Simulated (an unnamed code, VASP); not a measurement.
# SrFe2As2 in two plane-wave programs, part 2 of 2

Aim: how closely do two programs agree when they are given the same cell, functional and k mesh?  The cell comes out of the VASP series on this material, whose earlier steps may have relaxed, scaled or displaced it; both programs get it as it stands.

VASP 6.6.1 and the unnamed code.

So far: Starting point; VASP: relaxation of cell and atoms, PBEsol.

## (3) the unnamed code: relaxation of cell and atoms, PBEsol

Level of this step: the unnamed code beside VASP: Kohn-Sham DFT, plane waves, PBEsol (unnamed code).

The unnamed code runs on its default PAW (the set named soft_2) files.

The same cell, functional, mesh and smearing now go to the unnamed code, which takes its cutoff from its data sets.

input.yaml reads:

```yaml
crystal:
  lattice:
    - [0.0, 2.7826819461, 5.6033139921]
    - [2.7828282156, 0.0, 5.6033139921]
    - [2.7828282156, 2.7826819461, 0.0]
  atoms:
    - { symbol: Sr, position: [0.0, 0.0, 0.0] }
    - { symbol: As, position: [0.6457823035, 0.6457823035, 0.3542176965] }
    - { symbol: As, position: [0.3542176965, 0.3542176965, 0.6457823035] }
    - { symbol: Fe, position: [0.25, 0.25, 0.25], spin: 3.0 }
    - { symbol: Fe, position: [0.75, 0.75, 0.75], spin: -3.0 }
hamiltonian:
  xc: pbesol
  pseudopotentials: { kind: paw }
magnetization:
  spin_polarized: true
kpoints:
  mp_grid: { grid: [8, 8, 8] }
scf:
  occupations: { method: methfessel_paxton, width: 0.1 }
relax:
  f_tol: 0.01
  max_steps: 60
  cell: { stress_tol: 0.05 }
output:
  forces: true
  stress: true
```

The run is started by

```sh
dft run input.yaml --threads 4 --pin off --max-ram 9216MiB --backend cpu --events-out ev --progress --plain --runs-dir out
```

Numbers of over 12 decimals in the logs are rounded to 6 here.

The program printed:

```text
Engine: dft, x86_64-unknown-linux-gnu
Pseudopotentials: kind: paw
Pseudopotential: Sr, paw, valence charge 10, recommended cutoff 420 eV (normal), Sr.paw
Pseudopotential: As, paw, valence charge 15, recommended cutoff 420 eV (normal), As.paw
Pseudopotential: Fe, paw, valence charge 16, recommended cutoff 420 eV (normal), Fe.paw
Functional definition: PBEsol
  exchange = pbesol_x
  correlation = pbesol_c
Crystal: 5 atoms, lattice volume = 86.781 Å³
Basis set: ecut = 420 eV, 1695 PW (Γ), exchange–correlation on 90×90×54 points (8 copies of the dense FFT grid, shifted against one another)
Bands: 47, of which v1, the nominal top of the filled ones, is band 36 counted from 1 (35 counted from 0)
Symmetry: 4 space group operations
Space group: F222 (ITA 22), of the structure as read, at distance tolerance 4.4e-5 Å
Magnetic group: BNS 69.525 (UNI 623), of the structure as read, at distance tolerance 4.4e-5 Å
k-points: 95 of 512 (time reversal used)
Non-local potential: Sr, projectors of the file, l = 0: 3, l = 1: 2, l = 2: 2
Non-local potential: As, projectors of the file, l = 0: 2, l = 1: 2, l = 2: 3, l = 3: 1
Non-local potential: Fe, projectors of the file, l = 0: 3, l = 1: 2, l = 2: 3, l = 3: 1
PAW form: soft (Blöchl's): semilocal exchange-correlation on the pseudo side does not see the compensation charge
PAW frozen core: Sr, regenerated for the run's functional, and the local potential with it (the file was generated under x = pbe(κ = 0.804, μ = 0.219515), c = pbe(β = 0.066725))
PAW frozen core: As, regenerated for the run's functional, and the local potential with it (the file was generated under x = pbe(κ = 0.804, μ = 0.219515), c = pbe(β = 0.066725))
PAW frozen core: Fe, regenerated for the run's functional, and the local potential with it (the file was generated under x = pbe(κ = 0.804, μ = 0.219515), c = pbe(β = 0.066725))
PAW one-centre angular grid: Sr, 110 points (default); XC on 64 Gauss nodes
PAW one-centre angular grid: As, 590 points (default); XC on 64 Gauss nodes
PAW one-centre angular grid: Fe, 590 points (default); XC on 64 Gauss nodes
Initial density: superposition of atomic densities (chi_scale 0.1, normalization cell, long waves kept (reshape's long-wave potential 0.01 eV rms))
Starting moments: Σ|m| = 6 μB on 2 of 5 sites
Starting magnetic order: antiferromagnet; an inversion exchanges its spin sublattices: spin-degenerate at every k-point
Initial wavefunctions: pseudopotential atomic-orbital guess
Functional: x = pbesol(κ = 0.804, μ = 0.123457), c = pbesol(β = 0.046)
SCF iter   1: F=—  HF=-22016.518463 eV  |F-HF|=—  |Δ(HF+E_count)|=         —  Δρ=3.04e-2 (↑3.04e-2 ↓3.04e-2)  dr2=2.80e0  dr2_m=1.79e-1  M=0.001 μB ∫|m|=5.392 μB  β_m=0.30  ethr=3.10e-3  ⟨swp⟩=6.8  Hψ=37712  notcnv=0  defer=95
Mixer restart at iter 1: flushing history
preconditioner: auto → Kerker (q_TF=auto, 2.645 Å⁻¹)  [metal: Δε(μ)=0.005 eV  Ē_g=10.136 eV  σ=0.100 eV  W_gap=0.03  n_scr=32 (ndim 8)  ℏωp=23.2 eV  f_vac=0.000  D(μ)=6.00/eV (n_scr^D=62)]
spin=Collinear: Kerker preconditioning applied to the charge; magnetization (m = ρ↑ − ρ↓) channel mixes plain (no charge-response kernel on spin).
SCF iter   2: F=—  HF=-22016.433021 eV  |F-HF|=—  |Δ(HF+E_count)|=   8.54e-2  Δρ=2.30e-2 (↑2.30e-2 ↓2.30e-2)  dr2=1.27e0  dr2_m=2.03e-1  M=0.000 μB ∫|m|=5.181 μB  β_m=0.53  ethr=3.10e-3  ⟨swp⟩=2.0  Hψ=11808  notcnv=0  defer=604
SCF iter   3: F=—  HF=-22017.719507 eV  |F-HF|=—  |Δ(HF+E_count)|=    1.29e0  Δρ=2.25e-2 (↑2.25e-2 ↓2.25e-2)  dr2=6.02e-1  dr2_m=3.20e-1  M=0.000 μB ∫|m|=4.735 μB  β_m=0.77  ethr=1.76e-3  ⟨swp⟩=2.8  Hψ=12792  notcnv=0  defer=604
SCF iter   4: F=—  HF=-22018.443336 eV  |F-HF|=—  |Δ(HF+E_count)|=   7.24e-1  Δρ=2.08e-2 (↑2.08e-2 ↓2.08e-2)  dr2=8.44e-1  dr2_m=2.24e-1  M=0.000 μB ∫|m|=4.199 μB  β_m=0.35  ethr=8.36e-4  ⟨swp⟩=2.3  Hψ=11790  notcnv=0  defer=714
SCF iter   5: F=—  HF=-22018.723025 eV  |F-HF|=—  |Δ(HF+E_count)|=   2.80e-1  Δρ=1.41e-2 (↑1.41e-2 ↓1.40e-2)  dr2=1.31e-1  dr2_m=1.10e-1  M=0.000 μB ∫|m|=3.721 μB  β_m=0.63  ethr=8.36e-4  ⟨swp⟩=3.0  Hψ=13585  notcnv=0  defer=714
SCF iter   6: F=—  HF=-22019.178560 eV  |F-HF|=—  |Δ(HF+E_count)|=         —  Δρ=4.44e-2 (↑4.43e-2 ↓4.44e-2)  dr2=1.01e-1  dr2_m=1.53e0  M=0.000 μB ∫|m|=1.735 μB  β_m=1.00  ethr=1.82e-4  ⟨swp⟩=2.1  Hψ=17184  notcnv=0  defer=736
Mixer restart at iter 6: flushing history
SCF iter   7: F=—  HF=-22018.978405 eV  |F-HF|=—  |Δ(HF+E_count)|=   2.00e-1  Δρ=1.26e-2 (↑1.26e-2 ↓1.25e-2)  dr2=2.66e-1  dr2_m=4.62e-2  M=0.000 μB ∫|m|=1.457 μB  β_m=0.63  ethr=6.94e-5  ⟨swp⟩=3.0  Hψ=18383  notcnv=0  defer=736
SCF iter   8: F=—  HF=-22018.982795 eV  |F-HF|=—  |Δ(HF+E_count)|=   4.39e-3  Δρ=1.39e-2 (↑1.38e-2 ↓1.39e-2)  dr2=1.62e-1  dr2_m=9.44e-2  M=0.000 μB ∫|m|=1.192 μB  β_m=0.56  ethr=6.94e-5  ⟨swp⟩=3.0  Hψ=19699  notcnv=0  defer=788
SCF iter   9: F=—  HF=-22018.943001 eV  |F-HF|=—  |Δ(HF+E_count)|=   3.98e-2  Δρ=8.22e-3 (↑8.22e-3 ↓8.21e-3)  dr2=7.22e-3  dr2_m=5.32e-2  M=0.000 μB ∫|m|=1.133 μB  β_m=0.14  ethr=6.94e-5  ⟨swp⟩=2.0  Hψ=17069  notcnv=0  defer=788
[...]
SCF iter  27: F=—  HF=-22018.937280 eV  |F-HF|=—  |Δ(HF+E_count)|=   4.37e-8  S|Δr|=    0.00e0  Δρ=7.42e-6 (↑7.14e-6 ↓7.42e-6)  dr2=1.86e-7  dr2_m=2.02e-9  M=-0.000 μB ∫|m|=0.001 μB  β_m=0.85  ethr=1.07e-11  ⟨swp⟩=4.0  Hψ=25554  notcnv=0  recentre
SCF iter  28: F=—  HF=-22018.937280 eV  |F-HF|=—  |Δ(HF+E_count)|=   1.06e-8  S|Δr|=    0.00e0  Δρ=1.17e-6 (↑1.17e-6 ↓1.04e-6)  dr2=2.72e-9  dr2_m=6.58e-10  M=-0.000 μB ∫|m|=0.001 μB  β_m=0.89  ethr=1.07e-11  ⟨swp⟩=1.9  Hψ=25812  notcnv=0
SCF iter  29: F=-22018.937280 eV  HF=-22018.937280 eV  |F-HF|=1.12e-8  |Δ(HF+E_count)|=   2.76e-9  S|Δr|=    0.00e0  Δρ=1.80e-6 (↑1.80e-6 ↓1.64e-6)  dr2=1.12e-8  dr2_m=6.11e-11  M=-0.000 μB ∫|m|=0.000 μB  ethr=3.77e-12  ⟨swp⟩=3.2  Hψ=23522  notcnv=0
WARN: the starting moments were not kept: the SCF closed with an absolute magnetisation of 1.8e-4 μB, where they sum to 6 μB in size (2 sites). That is at most 0.1 of that sum. Measured as dr2_m measures the in/out step, that magnetisation stands 2.2e-8 eV from none, at or under the dr2_threshold of 1.0e-7 eV: it is no larger than a step whose dr2_m would equal this threshold. The system may hold no moment; this SCF  [...]
SCF 1 converged in 29 iterations: F = -22018.937280 eV  dr2 = 1.12e-8
  greatest PAW one-centre occupation: 1.001 electrons in one spin orbital (limit 2), on the Fe atom at site 3 (counted from 0), in its partial waves of l = 1
relax step   1: F+E_penalty+E_count = -22018.93727964 eV  Δ(F+E_penalty+E_count) = +0.000e0 eV  max|allowed force component| = 4.413e-2 eV/Å  Δτ_max = 0.0000 Å  P = -0.545 GPa  Ω = 86.781 Å³  (29 SCF iters, dr2 threshold 1.00e-7 eV, accepted)
[...]
relax step   2: F+E_penalty+E_count = -22018.93795839 eV  Δ(F+E_penalty+E_count) = -6.788e-4 eV  max|allowed force component| = 3.793e-2 eV/Å  Δτ_max = 0.0030 Å  P = -0.067 GPa  Ω = 86.351 Å³  energy of the carried Pulay correction = +1.025e-4 eV  (13 SCF iters, dr2 threshold 5.00e-7 eV, accepted)
[...]
relax step   3: F+E_penalty+E_count = -22018.93805307 eV  Δ(F+E_penalty+E_count) = -9.468e-5 eV  max|allowed force component| = 1.466e-3 eV/Å  Δτ_max = 0.0029 Å  P = -0.004 GPa  Ω = 86.394 Å³  energy of the carried Pulay correction = +9.211e-5 eV  (13 SCF iters, dr2 threshold 8.99e-8 eV, accepted)
[...]
relax step   4: F+E_penalty+E_count = -22018.93797369 eV  Δ(F+E_penalty+E_count) = +7.938e-5 eV  max|allowed force component| = 1.405e-3 eV/Å  Δτ_max = 0.0000 Å  P = -0.005 GPa  Ω = 86.394 Å³  stress off target by 7.49e-3 GPa  SCF on the basis re-selected at this cell (its energy is not comparable with the rows above)  (12 SCF iters)
basis re-selected at this cell: Δ(F+E_penalty+E_count) = +7.938e-5 eV, ΔP = -0.001 GPa vs the last step (what re-selecting the basis moved, of the pressure what is left beyond the Pulay correction that the steps carried, after the strain that the cell walked since its last selection, with what the two solves' SCF thresholds leave and, on support functions, any second-order correction that the steps lacked; it is no m [...]
SCF converged after 12 iterations
Stability not checked: this state was not tested for a lower state beside it, because cold or Methfessel-Paxton smearing, or corrected tetrahedra, fill the levels in a way that the test cannot read (fill_not_monotonic; see scf.lower_state_search)
Magnetization: 0.0000 μB (36.0000 up, 36.0000 down)
Absolute magnetization: 0.0000 μB (∫|ρ↑−ρ↓|, with the PAW one-centre terms)
Spin contamination: 0.0000 ħ² per cell (⟨S²⟩ above its minimum at these occupations)
Per-site moments (μB) at R_I (Å): [(-5.732486292231579e-9, 1.329026), (-6.338622485049837e-9, 0.942472), (-6.338622615327125e-9, 0.942472), (-2.595272716707122e-6, 0.942472), (2.990626698605517e-6, 0.942472)]
Free energy (F): -22018.937974 eV
Harris-Foulkes:  -22018.937974 eV  (|F-HF|=4.37e-11)
Internal energy: -22018.936204 eV  (E = F + TS)
E sigma→0 (E₀):  -22018.937531 eV
Entropy (-TS):   -0.001770 eV (-0.354 meV/atom)
Fermi energy:    13.787599 eV
Step filling:    the computed levels leave a gap of 0.0000 eV = 0.0 smearing widths at the electron count; against every level under it full and every level over it empty, smearing changes F+E_penalty+E_count by -1.621 meV and its σ→0 estimate by -1.179 meV
--- Per-component energies (eV) ---
  E_band       = -972.975108
  E_kinetic    = 1171.814912
  E_local      = -10576.747020  (includes V_loc(G=0)·N_el)
  E_nonlocal   = -694.456748
  E_hartree    = 4967.870433
  E_xc         = -568.734664
  E_vxc        = -630.297215  (∫ρ·V_xc dr)
  E_paw        = -8902.732138  (= ΣΔE_a)
  E_vpaw       = -179.032032  (= ΣTr[D̂ρ^β])
  E_aug_tail   = 0.001653  (compensation charges beyond the density's cutoff)
  E_ewald      = -7418.378241
  E_core_change = 2.425608  (= ΣΔE_core)
  E_smearing   = -0.001770  (= −TS)
  E_closure    = -0.000000  (closes the sum)
  Σ components = -22018.937974   (vs F -22018.937974, Δ=0.00e0)
--- Forces (eV/Å), atoms counted from 1 ---
  atom   1  Sr     0.00000000     0.00000000     0.00000000
  atom   2  As     0.00000000     0.00000000     0.00140455
  atom   3  As     0.00000000     0.00000000    -0.00140455
  atom   4  Fe     0.00000000     0.00000000     0.00000000
  atom   5  Fe     0.00000000     0.00000000     0.00000000
  max |Σ_I F_I| component: 0.00e0 eV/Å
--- Stress (GPa, compression-positive) ---
       -0.007073       0.000000       0.000000
        0.000000      -0.007490       0.000000
        0.000000       0.000000      -0.000321
  P = ⅓ Tr σ = -0.0050 GPa (-0.050 kbar)
--- Relaxed structure (3 steps of the walk, 3 accepted, 1 SCFs on fresh bases) ---
  F+E_penalty+E_count = -22018.93797369 eV   max|allowed force component| = 1.405e-3 eV/Å   (the final SCF, on the basis selected at the relaxed cell)
  cell:  # Å, volume = 86.3944 Å³
    - [0.0, 2.778096, 5.597093]
    - [2.778088, 0.0, 5.597093]
    - [2.778088, 2.778096, 0.0]
  atoms:
    - { symbol: Sr, position: [0.0, 0.0, 0.0] }
    - { symbol: As, position: [0.645771, 0.645771, 0.354229] }
    - { symbol: As, position: [0.354229, 0.354229, 0.645771] }
    - { symbol: Fe, position: [0.25, 0.25, 0.25] }
    - { symbol: Fe, position: [0.750000, 0.75, 0.750000] }
```

The job ended after 78 s (4 threads of Intel Xeon Platinum 8559C (Emerald Rapids), shared host; peak memory 0.92 GiB).

## (4) Differences

Known differences besides the PAW data sets themselves: both relaxations stop at a tolerance, which leaves soft axes loose, and VASP keeps its plane-wave basis; the data sets hold 72 valence electrons in the unnamed code (default PAW (the set named soft_2) files) and 36 in VASP; the cutoff is 420 eV in the unnamed code and 450 eV in VASP; the unnamed code makes its cores anew for this functional, VASP keeps those of its PBE data sets; VASP leaves aspherical gradient terms in its spheres out (LASPH is not set), the unnamed code keeps them; the unnamed code adds a Pulay correction to the stress that steers its cell, VASP none. Total energies have different zeros and are not compared.

The two programs side by side:

```tsv
quantity	unnamed code	VASP	difference
volume (Å³)	86.39	86.78	-0.45 %
edge a after relaxation, in the typed setting (Å)	6.249	6.256	-0.12 %
edge c after relaxation, in the typed setting (Å)	3.929	3.935	-0.17 %
```

The walks stopped with 0.00 GPa left in the unnamed code and -0.05 GPa in VASP; each walk ends within a tolerance, so the volume difference is uncertain by about these residues over the bulk modulus, most in soft cells.

## (5) Results

* difference in volume (relaxation of cell and atoms, PBEsol): -0.45 %

**Reading.** The difference in volume is -0.45 % (relaxation of cell and atoms, PBEsol), within the 1.2 % picked in this series as the mark of a large difference, as far as the stopping tolerances let one tell. How closely two codes agree says nothing of how well the functional describes the real material.

[Lines on the potential files, build, host, timing and source positions are cut from VASP's logs without a mark.]

[Logs are printed without paths, hosts, clocks, repeated set-up lines and the standing remarks that a program may print on its own settings, such as how far it seeks lower states.]

[Hosts, paths, dates, database ids (printed as entryN), source tags and the programs' standing remarks are cut or masked in the printed files.]
